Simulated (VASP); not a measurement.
# Bi2Se3 (R-3m) in VASP: single point with PBE-based global hybrid with 5 % exact exchange

Aim: the single point of Bi2Se3 with PBE-based global hybrid with 5 % exact exchange.

Everything below comes from runs of VASP 6.6.1. Logs are shortened: lines on timing, memory, paths and dates and some standing lists are left out, and cuts for length are marked.

## Step 1: The cell of the first run

It takes space group R-3m (No. 166, trigonal). The conventional cell has a = 4.191 Å, b = 4.191 Å, c = 29.929 Å, α = 90.00°, β = 90.00°, γ = 120.00°. Bi (site symmetry 3m) has 6 Se at 2.89 to 3.11 Å within 3.8 Å. Se (site symmetry -3m) has 6 Bi at 3.11 Å and 12 Se at 4.19 to 4.27 Å within 4.3 Å. Within 3.9 Å of Se (site symmetry 3m) lie 3 Bi at 2.89 Å and 3 Se at 3.80 Å.

## Step 2: Single point, PBE-based global hybrid with 5 % exact exchange

The input, POSCAR:

```
Bi2Se3
1.0
    2.0956832629      1.2099432960      9.9762290674
   -2.0956832629      1.2099432960      9.9762290674
    0.0000000000     -2.4198865920      9.9762290674
Bi Se
2 3
Direct
    0.3984350000      0.3984350000      0.3984350000
    0.6015650000      0.6015650000      0.6015650000
    0.0000000000      0.0000000000      0.0000000000
    0.2157150000      0.2157150000      0.2157150000
    0.7842850000      0.7842850000      0.7842850000
```

The input, INCAR.step1:

```
SYSTEM = Bi2Se3
ALGO = Normal
EDIFF = 1E-5
ENCUT = 520
GGA = PE
ISIF = 2
ISMEAR = 0
LASPH = .True.
LCHARG = .False.
LREAL = .False.
LUSENCCL = .False.
LWAVE = .True.
NBANDS = 32
NELM = 100
PREC = Accurate
SIGMA = 0.01
```

The input, INCAR.step2:

```
SYSTEM = Bi2Se3
AEXX = 0.05
ALGO = Normal
EDIFF = 1E-6
ENCUT = 520
GGA = PE
ISIF = 2
ISMEAR = 0
ISTART = 1
LASPH = .True.
LCHARG = .False.
LHFCALC = .True.
LREAL = .False.
LUSENCCL = .False.
LWAVE = .False.
NBANDS = 32
NELM = 100
PREC = Accurate
PRECFOCK = Fast
SIGMA = 0.01
```

The input, KPOINTS:

```
k-points
0
Gamma
  4 4 4
  0 0 0
```

Potentials or basis: VASP PAW PBE potentials, release 64 (Bi_d, Se).

Started as:

```bash
cat potpaw_PBE.64/Bi_d/POTCAR potpaw_PBE.64/Se/POTCAR > POTCAR
cp INCAR.step1 INCAR
mpirun -np 1 vasp_std > vasp.out
cp INCAR.step2 INCAR
mpirun -np 1 vasp_std > vasp.out
```

OUTCAR:

```text
SYSTEM = Bi2Se3
   AEXX = 0.05
   EDIFF = 1E-6
   ENCUT = 520
   GGA = PE
   ISIF = 2
   ISMEAR = 0
   ISTART = 1
   LASPH = .True.
   LHFCALC = .True.
   LREAL = .False.
   NELM = 100
   PREC = Accurate
   PRECFOCK = Fast

 ion  position               nearest neighbor table
   1  0.398  0.398  0.398-   5 2.89   5 2.89   5 2.89   3 3.11   3 3.11   3 3.11
   2  0.602  0.602  0.602-   4 2.89   4 2.89   4 2.89   3 3.11   3 3.11   3 3.11
   3  0.000  0.000  0.000-   2 3.11   2 3.11   1 3.11   1 3.11   2 3.11   1 3.11
   4  0.216  0.216  0.216-   2 2.89   2 2.89   2 2.89
   5  0.784  0.784  0.784-   1 2.89   1 2.89   1 2.89

  LATTYP: Found a trigonal (rhomboedric) cell.
 ALAT       =    10.2655247076
 COS(alpha) =     0.9166474328

  Lattice vectors:

 A1 = (   2.0956832629,   1.2099432960,   9.9762290674)
 A2 = (  -2.0956832629,   1.2099432960,   9.9762290674)
 A3 = (   0.0000000000,  -2.4198865920,   9.9762290674)

Analysis of symmetry for initial positions (statically):
=====================================================================
 Subroutine PRICEL returns:
 Original cell was already a primitive cell.

 Routine SETGRP: Setting up the symmetry group for a
 trigonal (rhombohedral) supercell.

 Subroutine GETGRP returns: Found 12 space group operations
 (whereof 12 operations were pure point group operations)
 out of a pool of 12 trial point group operations.

The static configuration has the point symmetry D_3d.

Analysis of symmetry for dynamics (positions and initial velocities):
=====================================================================
 Subroutine PRICEL returns:
 Original cell was already a primitive cell.

 Routine SETGRP: Setting up the symmetry group for a
 trigonal (rhombohedral) supercell.

 Subroutine GETGRP returns: Found 12 space group operations
 (whereof 12 operations were pure point group operations)
 out of a pool of 12 trial point group operations.

The dynamic configuration has the point symmetry D_3d.

 Subroutine INISYM returns: Found 12 space group operations
 (whereof 12 operations are pure point group operations),
 and found     1 'primitive' translations

----------------------------------------------------------------------------------------

                                     Primitive cell

  volume of cell :     151.7778

  direct lattice vectors                    reciprocal lattice vectors
     2.095683263  1.209943296  9.976229067     0.238585672  0.137747502  0.033412759
    -2.095683263  1.209943296  9.976229067    -0.238585672  0.137747502  0.033412759
     0.000000000 -2.419886592  9.976229067     0.000000000 -0.275495004  0.033412759

  length of vectors
    10.265524708 10.265524708 10.265524708     0.277513801  0.277513801  0.277513801

  position of ions in fractional coordinates (direct lattice)
     0.398435000  0.398435000  0.398435000
     0.601565000  0.601565000  0.601565000
     0.000000000  0.000000000  0.000000000
     0.215715000  0.215715000  0.215715000
     0.784285000  0.784285000  0.784285000

  ion indices of the primitive-cell ions
   primitive index   ion index
                 1           1
                 2           2
                 3           3
                 4           4
                 5           5

----------------------------------------------------------------------------------------

 KPOINTS: k-points

Automatic generation of k-mesh.
 Grid dimensions read from file:
 generate k-points for:    4    4    4

 Generating k-lattice:

  Cartesian coordinates                     Fractional coordinates (reciprocal lattice)
     0.059646418  0.034436876  0.008353190     0.250000000  0.000000000 -0.000000000
    -0.059646418  0.034436876  0.008353190     0.000000000  0.250000000 -0.000000000
     0.000000000 -0.068873751  0.008353190    -0.000000000 -0.000000000  0.250000000

  Length of vectors
     0.069378450  0.069378450  0.069378450

  Shift w.r.t. Gamma in fractional coordinates (k-lattice)
     0.000000000  0.000000000  0.000000000

 Subroutine IBZKPT returns following result:
 ===========================================

 Found     13 irreducible k-points:

 Following reciprocal coordinates:
            Coordinates               Weight
  0.000000  0.000000  0.000000      1.000000
  0.250000  0.000000  0.000000      6.000000
  0.500000  0.000000  0.000000      3.000000
  0.250000  0.250000  0.000000      6.000000
  0.500000  0.250000  0.000000     12.000000
 -0.250000  0.250000  0.000000      6.000000
  0.500000  0.500000  0.000000      3.000000
  0.250000  0.250000  0.250000      2.000000
  0.500000  0.250000  0.250000      6.000000
 -0.250000  0.250000  0.250000      6.000000
  0.500000  0.500000  0.250000      6.000000
 -0.250000  0.500000  0.250000      6.000000
  0.500000  0.500000  0.500000      1.000000
   k-points           NKPTS =     13   k-points in BZ     NKDIM =     64   number of bands    NBANDS=     32
   number of dos      NEDOS =    301   number of ions     NIONS =      5
   total plane-waves  NPLWV = 512000
   dimension x,y,z NGX =    80 NGY =   80 NGZ =   80
   dimension x,y,z NGXF=   160 NGYF=  160 NGZF=  160
   ions per type =               2   3
   NGX,Y,Z   is equivalent  to a cutoff of  12.96, 12.96, 12.96 a.u.
   NGXF,Y,Z  is equivalent  to a cutoff of  25.91, 25.91, 25.91 a.u.
 SYSTEM =  Bi2Se3
   PREC   = accura    normal or accurate (medium, high low for compatibility)
   ISTART =      1    job   : 0-new  1-cont  2-samecut
   ICHARG =      0    charge: 1-file 2-atom 10-const
   ISPIN  =      1    spin polarized calculation?
   LNONCOLLINEAR =      F non collinear calculations
   LSORBIT =      F    spin-orbit coupling
   LASPH  =      T    aspherical Exc in radial PAW
   ENCUT  =  520.0 eV  38.22 Ry    6.18 a.u.  19.09 19.09 19.09*2*pi/ulx,y,z
   NELM   =    100;   NELMIN=  2; NELMDL=  0     # of ELM steps
   EDIFF  = 0.1E-05   stopping-criterion for ELM
   LREAL  =      F    real-space projection
   EDIFFG = 0.1E-04   stopping-criterion for IOM
   NSW    =      0    number of steps for IOM
   IBRION =     -1    ionic relax: 0-MD 1-quasi-New 2-CG
   NFREE  =      0    steps in history (QN), initial steepest desc. (CG)
   ISIF   =      2    stress and relaxation
   ISYM   =      3    0-nonsym 1-usesym 2-fastsym
   POTIM  = 0.5000    time-step for ionic-motion
   TEBEG  =    0.0;   TEEND  =   0.0 temperature during run
   PSTRESS=    0.0 pullay stress
   NELECT =      48.0000    total number of electrons
   NUPDOWN=      -1.0000    fix difference up-down
   EMIN   =  10.00;   EMAX   =-10.00  energy-range for DOS
   EFERMI =   0.00;   METHOD = LEGACY
   ISMEAR =     0;   SIGMA  =   0.01  broadening in eV -4-tet -1-fermi 0-gaus
   EFERMI_NEDOS =   21; number of points for ismear=-14 and -15
   IALGO  =     38    algorithm
   IMIX   =      1    mixing-type and parameters
     AMIX     =   0.40;   BMIX     =  1.00
     AMIX_MAG =   1.60;   BMIX_MAG =  1.00
  volume/ion in A,a.u.               =      30.36       204.85
  Fermi-wavevector in a.u.,A,eV,Ry     =   1.115370  2.107745 16.926345  1.244051
  Thomas-Fermi vector in A             =   2.251974
   LORBIT       =      0    0 simple, 1 ext, 2 COOP (PROOUT), +10 PAW based schemes
   GGA     = PE    functional components
   LHFCALC =     T    Hartree Fock is set to
   PRECFOCK=fast      Normal, Fast or Accurate (Low or Medium for compatibility)
   ENCUT4O =  -1.0   cutoff for four orbital integrals eV
   NKREDX  =     1    reduce k-point grid by
   NKREDY  =     1    reduce k-point grid by
   NKREDZ  =     1    reduce k-point grid by
   AEXX    =    0.0500 exact exchange contribution
   HFSCREEN=    0.0000 screening length (either q_TF or 0.3 A-1)
   HFSCREENC=   0.0000 screening length for correlation (either q_TF or 0.3 A-1)
   ENCUTFOCK=  -1.0 apply spherical cutoff to Coloumb kernel
   IVDW    =     0    specifies the selected vdW correction
   LEPSILON=     F    determine dielectric tensor
   LRPA    =     F    only Hartree local field effects (RPA)
 non-spin polarized calculation
 Gauss-broadening in eV      SIGMA  =   0.01
  energy-cutoff  :      520.00
  volume of cell :      151.78
 maximum number of plane-waves:      4112
 NGX is ok and might be reduce to    80
  NGX = 40; NGY = 40; NGZ = 40

 number of electron      48.0000001 magnetization

 Free energy of the ion-electron system (eV)
  ---------------------------------------------------
  ext. energy  EPLUGINS =         0.00000000
  ---------------------------------------------------
  free energy    TOTEN  =       -21.57085285 eV

  energy without entropy =      -21.57085285  energy(sigma->0) =      -21.57085285

 E-fermi :   3.9819     XC(G=0):  -8.7688

 val. band max:        3.9077363629   @ k =   0.0000   0.0000   0.0000
 cond. band min:       4.5357564194   @ k =   0.0000   0.0000   0.0000
 fundamental gap:      0.6280200566
 Fermi energy:         3.9819160929

 k-point     1 :       0.0000    0.0000    0.0000
  band No.  band energies     occupation
      1     -19.4417      2.00000
      2     -19.4417      2.00000
      3     -19.4401      2.00000
      4     -19.4401      2.00000
      5     -19.4362      2.00000
      6     -19.4341      2.00000
[... 24 lines left out ...]
     31      10.2976      0.00000
     32      11.0729      0.00000

 k-point     2 :       0.2500    0.0000    0.0000
  band No.  band energies     occupation
      1     -19.4490      2.00000
      2     -19.4463      2.00000
      3     -19.4333      2.00000
      4     -19.4321      2.00000
      5     -19.4304      2.00000
      6     -19.4293      2.00000
[... 24 lines left out ...]
     31       9.1054      0.00000
     32      10.7002      0.00000
[... 348 lines left out ...]
     31      10.1586      0.00000
     32      10.2320      0.00000

 k-point    13 :       0.5000    0.5000    0.5000
  band No.  band energies     occupation
      1     -19.4417      2.00000
      2     -19.4417      2.00000
      3     -19.4401      2.00000
      4     -19.4401      2.00000
      5     -19.4362      2.00000
      6     -19.4342      2.00000
[... 24 lines left out ...]
     31      10.2875      0.00000
     32      11.1859      0.00000

------------------------ aborting loop because EDIFF is reached ----------------------------------------

  FORCE on cell =-STRESS in cart. coord.  units (eV):
  Direction    XX          YY          ZZ          XY          YZ          ZX
  --------------------------------------------------------------------------------------
  -------------------------------------------------------------------------------------
  Total       -0.4356731     -0.4356731     -0.5310610      0.0000000      0.0000000      0.0000000
  in kB       -4.5989952     -4.5989952     -5.6059175      0.0000000      0.0000000      0.0000000
  external PRESSURE =      -4.9346359 kB  Pullay stress =       0.0000000 kB

 VOLUME and BASIS-vectors are now :
 -----------------------------------------------------------------------------
  energy-cutoff  :      520.00
  volume of cell :      151.78
      direct lattice vectors                 reciprocal lattice vectors
     2.095683263  1.209943296  9.976229067     0.238585672  0.137747502  0.033412759
    -2.095683263  1.209943296  9.976229067    -0.238585672  0.137747502  0.033412759
     0.000000000 -2.419886592  9.976229067     0.000000000 -0.275495004  0.033412759

 POSITION                                       TOTAL-FORCE (eV/Angst)
 -----------------------------------------------------------------------------------
      0.00000      0.00000     11.92464        -0.000000      0.000000      0.050880
      0.00000      0.00000     18.00405        -0.000000      0.000000     -0.050880
      0.00000      0.00000      0.00000         0.000000     -0.000000      0.000000
      0.00000      0.00000      6.45607        -0.000000      0.000000      0.161693
      0.00000      0.00000     23.47262        -0.000000      0.000000     -0.161693
 -----------------------------------------------------------------------------------
    total drift:                               -0.000000      0.000000      0.000000

  FREE ENERGIE OF THE ION-ELECTRON SYSTEM (eV)
  ---------------------------------------------------
  free  energy   TOTEN  =       -21.5708528547 eV

  energy  without entropy=      -21.5708528547  energy(sigma->0) =      -21.57085285
```

Wall time 16 min (1 × NVIDIA H100 80GB with 1 thread of AMD EPYC 7R13 (Zen 3), shared host); peak memory 1.7 GiB.

What came out:

| Property | Result |
| --- | --- |
| Free energy | -21.5709 eV |
| Pressure | -0.5 GPa |
| Largest force | 0.162 eV/Å |
| Band gap on the k mesh | 0.63 eV |

Forces on the atoms (eV/Å):
```
Bi   0.000  0.000  0.051
Bi   0.000  0.000 -0.051
Se   0.000  0.000  0.000
Se   0.000  0.000  0.162
Se   0.000  0.000 -0.162
```

Caveat: the k points lie up to 0.44 Å⁻¹ apart; the PAW data sets were made with another functional, which shifts forces and pressure a little; spin-orbit coupling is left out, which moves the levels of the heavy elements. A k mesh can miss the band edges.
